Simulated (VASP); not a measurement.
# CdAu (P4mm) in VASP: single point with PBEsol

Aim: the single point of CdAu with PBEsol.

All numbers are computed with VASP 6.6.1; they aren't measurements. Logs are shortened: lines on timing, memory, paths and dates and some standing lists are left out, and cuts for length are marked.

## Step 1: The cell of the first run

Symmetry: P4mm, No. 99, tetragonal system. Conventional cell: a = 3.340 Å, b = 3.340 Å, c = 3.340 Å, α = 90.00°, β = 90.00°, γ = 90.00°. Cd (site symmetry 4mm) has 8 Au at 2.82 to 2.97 Å and 6 Cd at 3.34 Å within 3.7 Å. Au (site symmetry 4mm) has 8 Cd at 2.82 to 2.97 Å and 6 Au at 3.34 Å within 3.7 Å.

## Step 2: Single point, PBEsol (all Au atoms moved +0.125 Å, as atom 2 along Cartesian [0 1 0])

INCAR

```
PREC     = Accurate       # precision mode
ENCUT    = 520            # plane-wave cutoff, eV
EDIFF    = 1E-7           # SCF threshold, eV
ISMEAR   = 0              # smearing method
SIGMA    = 0.15           # smearing width, eV
LREAL    = False          # projectors in reciprocal space
LASPH    = True           # aspherical terms in the spheres
NELM     = 60             # most SCF steps
ALGO     = Fast           # electronic algorithm
ISIF     = 2              # what is computed and relaxed
LWAVE    = False          # write WAVECAR
LCHARG   = False          # write CHGCAR
GGA      = PS             # functional
NBANDS   = 18             # bands
```

KPOINTS

```
regular mesh
0
Gamma
  14 14 14
```

POSCAR

```
CdAu
1.0
    3.3400000000      0.0000000000      0.0000000000
    0.0000000000      3.3400000000      0.0000000000
    0.0000000000      0.0000000000      3.3400000000
Cd Au
1 1
Direct
    0.5000000000      0.5000000000      0.5000000000
    0.0000000000      0.0374251497      0.0000000000
```

Potentials or basis: VASP PAW PBE potentials, release 64 (Cd, Au).

Started as:

```bash
> cat potpaw_PBE.64/Cd/POTCAR potpaw_PBE.64/Au/POTCAR > POTCAR
> mpirun -np 1 vasp_std > vasp.out
```

OUTCAR:

```text
PREC = Accurate
   ENCUT = 520
   EDIFF = 1E-7
   ISMEAR = 0
   LREAL = False
   LASPH = True
   NELM = 60
   ISIF = 2
   GGA = PS

 ion  position               nearest neighbor table
   1  0.500  0.500  0.500-   2 2.82   2 2.82   2 2.82   2 2.82   2 2.97   2 2.97   2 2.97   2 2.97

   2  0.000  0.037  0.000-   1 2.82   1 2.82   1 2.82   1 2.82   1 2.97   1 2.97   1 2.97   1 2.97

  LATTYP: Found a simple cubic cell.
 ALAT       =     3.3400000000

  Lattice vectors:

 A1 = (   3.3400000000,   0.0000000000,   0.0000000000)
 A2 = (   0.0000000000,   3.3400000000,   0.0000000000)
 A3 = (   0.0000000000,   0.0000000000,   3.3400000000)

Analysis of symmetry for initial positions (statically):
=====================================================================
 Subroutine PRICEL returns:
 Original cell was already a primitive cell.

 Routine SETGRP: Setting up the symmetry group for a
 simple cubic supercell.

 Subroutine GETGRP returns: Found  8 space group operations
 (whereof  8 operations were pure point group operations)
 out of a pool of 48 trial point group operations.

The static configuration has the point symmetry C_4v.

Analysis of symmetry for dynamics (positions and initial velocities):
=====================================================================
 Subroutine PRICEL returns:
 Original cell was already a primitive cell.

 Routine SETGRP: Setting up the symmetry group for a
 simple cubic supercell.

 Subroutine GETGRP returns: Found  8 space group operations
 (whereof  8 operations were pure point group operations)
 out of a pool of 48 trial point group operations.

The dynamic configuration has the point symmetry C_4v.

 Subroutine INISYM returns: Found  8 space group operations
 (whereof  8 operations are pure point group operations),
 and found     1 'primitive' translations

----------------------------------------------------------------------------------------

                                     Primitive cell

  volume of cell :      37.2597

  direct lattice vectors                    reciprocal lattice vectors
     3.340000000  0.000000000  0.000000000     0.299401198  0.000000000  0.000000000
     0.000000000  3.340000000  0.000000000     0.000000000  0.299401198  0.000000000
     0.000000000  0.000000000  3.340000000     0.000000000  0.000000000  0.299401198

  length of vectors
     3.340000000  3.340000000  3.340000000     0.299401198  0.299401198  0.299401198

  position of ions in fractional coordinates (direct lattice)
     0.500000000  0.500000000  0.500000000
     0.000000000  0.037425150  0.000000000

  ion indices of the primitive-cell ions
   primitive index   ion index
                 1           1
                 2           2

----------------------------------------------------------------------------------------

 KPOINTS: regular mesh

Automatic generation of k-mesh.
 Grid dimensions read from file:
 generate k-points for:   14   14   14

 Generating k-lattice:

  Cartesian coordinates                     Fractional coordinates (reciprocal lattice)
     0.021385800  0.000000000  0.000000000     0.071428571  0.000000000  0.000000000
     0.000000000  0.021385800  0.000000000     0.000000000  0.071428571  0.000000000
     0.000000000  0.000000000  0.021385800     0.000000000  0.000000000  0.071428571

  Length of vectors
     0.021385800  0.021385800  0.021385800

  Shift w.r.t. Gamma in fractional coordinates (k-lattice)
     0.000000000  0.000000000  0.000000000

 Subroutine IBZKPT returns following result:
 ===========================================

 Found    288 irreducible k-points:

 Following reciprocal coordinates:
            Coordinates               Weight
  0.000000  0.000000  0.000000      1.000000
  0.071429  0.000000  0.000000      4.000000
  0.000000  0.071429  0.000000      2.000000
  0.142857  0.000000  0.000000      4.000000
  0.000000  0.142857  0.000000      2.000000
  0.214286  0.000000  0.000000      4.000000
[... 16 lines left out ...]
  0.071429  0.000000  0.214286      8.000000
  0.285714  0.071429  0.000000      8.000000
 [... further k-points ...]
   k-points           NKPTS =    288   k-points in BZ     NKDIM =    288   number of bands    NBANDS=     18
   number of dos      NEDOS =    301   number of ions     NIONS =      2
   total plane-waves  NPLWV =  21952
   dimension x,y,z NGX =    28 NGY =   28 NGZ =   28
   dimension x,y,z NGXF=    56 NGYF=   56 NGZF=   56
   ions per type =               1   1
   NGX,Y,Z   is equivalent  to a cutoff of  13.94, 13.94, 13.94 a.u.
   NGXF,Y,Z  is equivalent  to a cutoff of  27.87, 27.87, 27.87 a.u.
 SYSTEM =  unknown system
   PREC   = accura    normal or accurate (medium, high low for compatibility)
   ISTART =      0    job   : 0-new  1-cont  2-samecut
   ICHARG =      2    charge: 1-file 2-atom 10-const
   ISPIN  =      1    spin polarized calculation?
   LNONCOLLINEAR =      F non collinear calculations
   LSORBIT =      F    spin-orbit coupling
   LASPH  =      T    aspherical Exc in radial PAW
   ENCUT  =  520.0 eV  38.22 Ry    6.18 a.u.   6.21  6.21  6.21*2*pi/ulx,y,z
   NELM   =     60;   NELMIN=  2; NELMDL= -5     # of ELM steps
   EDIFF  = 0.1E-06   stopping-criterion for ELM
   LREAL  =      F    real-space projection
   EDIFFG = 0.1E-05   stopping-criterion for IOM
   NSW    =      0    number of steps for IOM
   IBRION =     -1    ionic relax: 0-MD 1-quasi-New 2-CG
   NFREE  =      0    steps in history (QN), initial steepest desc. (CG)
   ISIF   =      2    stress and relaxation
   ISYM   =      2    0-nonsym 1-usesym 2-fastsym
   POTIM  = 0.5000    time-step for ionic-motion
   TEBEG  =    0.0;   TEEND  =   0.0 temperature during run
   PSTRESS=    0.0 pullay stress
   NELECT =      23.0000    total number of electrons
   NUPDOWN=      -1.0000    fix difference up-down
   EMIN   =  10.00;   EMAX   =-10.00  energy-range for DOS
   EFERMI =   0.00;   METHOD = LEGACY
   ISMEAR =     0;   SIGMA  =   0.15  broadening in eV -4-tet -1-fermi 0-gaus
   EFERMI_NEDOS =   21; number of points for ismear=-14 and -15
   IALGO  =     68    algorithm
   IMIX   =      4    mixing-type and parameters
     AMIX     =   0.40;   BMIX     =  1.00
     AMIX_MAG =   1.60;   BMIX_MAG =  1.00
  volume/ion in A,a.u.               =      18.63       125.72
  Fermi-wavevector in a.u.,A,eV,Ry     =   1.393919  2.634126 26.436271  1.943011
  Thomas-Fermi vector in A             =   2.517519
   LORBIT       =      0    0 simple, 1 ext, 2 COOP (PROOUT), +10 PAW based schemes
   GGA     = PS    functional components
   LHFCALC =     F    Hartree Fock is set to
   AEXX    =    0.0000 exact exchange contribution
   IVDW    =     0    specifies the selected vdW correction
   LEPSILON=     F    determine dielectric tensor
   LRPA    =     F    only Hartree local field effects (RPA)
 non-spin polarized calculation
 RMM-DIIS sequential band-by-band and
 Gauss-broadening in eV      SIGMA  =   0.15
  energy-cutoff  :      520.00
  volume of cell :       37.26
 maximum number of plane-waves:      1024
 NGX is ok and might be reduce to    28
   NGX = 13   NGY = 13   NGZ = 13

 number of electron      23.0000002 magnetization

 Free energy of the ion-electron system (eV)
  ---------------------------------------------------
  ext. energy  EPLUGINS =         0.00000000
  ---------------------------------------------------
  free energy    TOTEN  =        -5.43664558 eV

  energy without entropy =       -5.42957464  energy(sigma->0) =       -5.43311011

 E-fermi :   5.9687     XC(G=0): -12.1884

 val. band max:        5.9300254656   @ k =   0.0714   0.3571   0.2857
 cond. band min:       5.9799030115   @ k =   0.2857   0.0714   0.0714
 fundamental gap:      0.0498775459
 Fermi energy:         5.9686584243

 k-point     1 :       0.0000    0.0000    0.0000
  band No.  band energies     occupation
      1      -3.6588      2.00000
      2      -3.4112      2.00000
      3      -3.3943      2.00000
      4      -2.6847      2.00000
      5      -2.6668      2.00000
      6      -2.6668      2.00000
[... 10 lines left out ...]
     17      17.7526      0.00000
     18      22.2945      0.00000

 k-point     2 :       0.0714    0.0000    0.0000
  band No.  band energies     occupation
      1      -3.5768      2.00000
      2      -3.3902      2.00000
      3      -3.3739      2.00000
      4      -2.6905      2.00000
      5      -2.6726      2.00000
      6      -2.6605      2.00000
[... 10 lines left out ...]
     17      18.0862      0.00000
     18      22.1212      0.00000

 k-point     3 :       0.0000    0.0714    0.0000
  band No.  band energies     occupation
      1      -3.5788      2.00000
      2      -3.3986      2.00000
      3      -3.3636      2.00000
      4      -2.6778      2.00000
      5      -2.6727      2.00000
      6      -2.6727      2.00000
[... 10 lines left out ...]
     17      18.0362      0.00000
     18      22.1514      0.00000

 k-point     4 :       0.1429    0.0000    0.0000
  band No.  band energies     occupation
      1      -3.3672      2.00000
      2      -3.3488      2.00000
      3      -3.2646      2.00000
      4      -2.7065      2.00000
      5      -2.6885      2.00000
      6      -2.6428      2.00000
[... 375 lines left out ...]
      4      -2.7293      2.00000
      5      -2.6263      2.00000
      6      -2.6097      2.00000
[... 10 lines left out ...]
     17      20.3335      0.00000
     18      20.9153      0.00000

 k-point    23 :       0.0714    0.0000    0.2143
  band No.  band energies     occupation
      1      -3.2822      2.00000
      2      -3.1923      2.00000
      3      -2.9368      2.00000
      4      -2.7298      2.00000
      5      -2.6324      2.00000
      6      -2.6029      2.00000
[... 10 lines left out ...]
     17      20.3497      0.00000
     18      20.9115      0.00000

 k-point    24 :       0.2857    0.0714    0.0000
  band No.  band energies     occupation
      1      -3.2296      2.00000
      2      -3.0687      2.00000
      3      -2.8295      2.00000
      4      -2.7671      2.00000
      5      -2.5970      2.00000
      6      -2.1956      2.00000
[... 10 lines left out ...]
     17      19.2425      0.00000
     18      20.7519      0.00000

 [... further k-points ...]
[... 5 lines left out ...]
  --------------------------------------------------------------------------------------
  -------------------------------------------------------------------------------------
  Total       -0.2020131     -0.3467863     -0.2020131     -0.0000000      0.0000000     -0.0000000
  in kB       -8.6866173    -14.9119058     -8.6866173     -0.0000000      0.0000000     -0.0000000
  external PRESSURE =     -10.7617135 kB  Pullay stress =       0.0000000 kB

 VOLUME and BASIS-vectors are now :
 -----------------------------------------------------------------------------
  energy-cutoff  :      520.00
  volume of cell :       37.26
      direct lattice vectors                 reciprocal lattice vectors
     3.340000000  0.000000000  0.000000000     0.299401198  0.000000000  0.000000000
     0.000000000  3.340000000  0.000000000     0.000000000  0.299401198  0.000000000
     0.000000000  0.000000000  3.340000000     0.000000000  0.000000000  0.299401198

 POSITION                                       TOTAL-FORCE (eV/Angst)
 -----------------------------------------------------------------------------------
      1.67000      1.67000      1.67000         0.000000      0.453482     -0.000000
      0.00000      0.12500      0.00000        -0.000000     -0.453482      0.000000
 -----------------------------------------------------------------------------------
    total drift:                                0.000000     -0.000118      0.000000

  FREE ENERGIE OF THE ION-ELECTRON SYSTEM (eV)
  ---------------------------------------------------
  free  energy   TOTEN  =        -5.4366455789 eV

  energy  without entropy=       -5.4295746424  energy(sigma->0) =       -5.43311011
```

Wall time 2 min (1 thread of Oxide Virtual Turin-like, shared host); peak memory 0.29 GiB.

Results:

* Free energy: -5.4366 eV
* Pressure: -1.1 GPa
* Largest force: 0.453 eV/Å
* Band gap on the k mesh: zero (an odd number of electrons rules out a gap without spin polarisation)

Forces in eV/Å, atoms in the order of the input:
```
Cd   0.000  0.453  0.000
Au   0.000 -0.453  0.000
```

Stress tensor (GPa, compression positive):
```
-0.87  0.00  0.00
 0.00 -1.49  0.00
 0.00  0.00 -0.87
```

Levels at points of the mesh, in eV from the Fermi level:
| k point | band 9 | band 10 | band 11 | band 12 | band 13 | band 14 | band 15 | band 16 |
| --- | --- | --- | --- | --- | --- | --- | --- | --- |
| (0.00, 0.00, 0.00) | -3.61 | -3.61 | -3.60 | 4.80 | 4.80 | 4.87 | 8.02 | 11.73 |
| (0.50, 0.00, 0.00) | -4.54 | -4.47 | -3.80 | -2.61 | 10.19 | 10.29 | 10.49 | 11.02 |
| (0.00, 0.50, 0.00) | -4.55 | -4.55 | -3.81 | -2.59 | 10.27 | 10.27 | 10.63 | 11.04 |
| (0.50, 0.50, 0.00) | -3.77 | -3.21 | -1.63 | -1.62 | 0.42 | 2.36 | 10.95 | 11.48 |
| (0.50, 0.00, 0.50) | -3.81 | -3.21 | -1.62 | -1.62 | 0.41 | 2.37 | 11.00 | 11.54 |
| (0.50, 0.50, 0.50) | -3.18 | -3.17 | 1.94 | 2.19 | 3.79 | 3.79 | 3.92 | 5.34 |

Caveat: the cell differs from its parent crystal (all Au atoms moved +0.125 Å, as atom 2 along Cartesian [0 1 0]); the PAW data sets were made with another functional, which shifts forces and pressure a little; spin-orbit coupling is left out, which moves the levels of the heavy elements.

The gap in the log of VASP goes by the Fermi energy; the results here count the filled bands.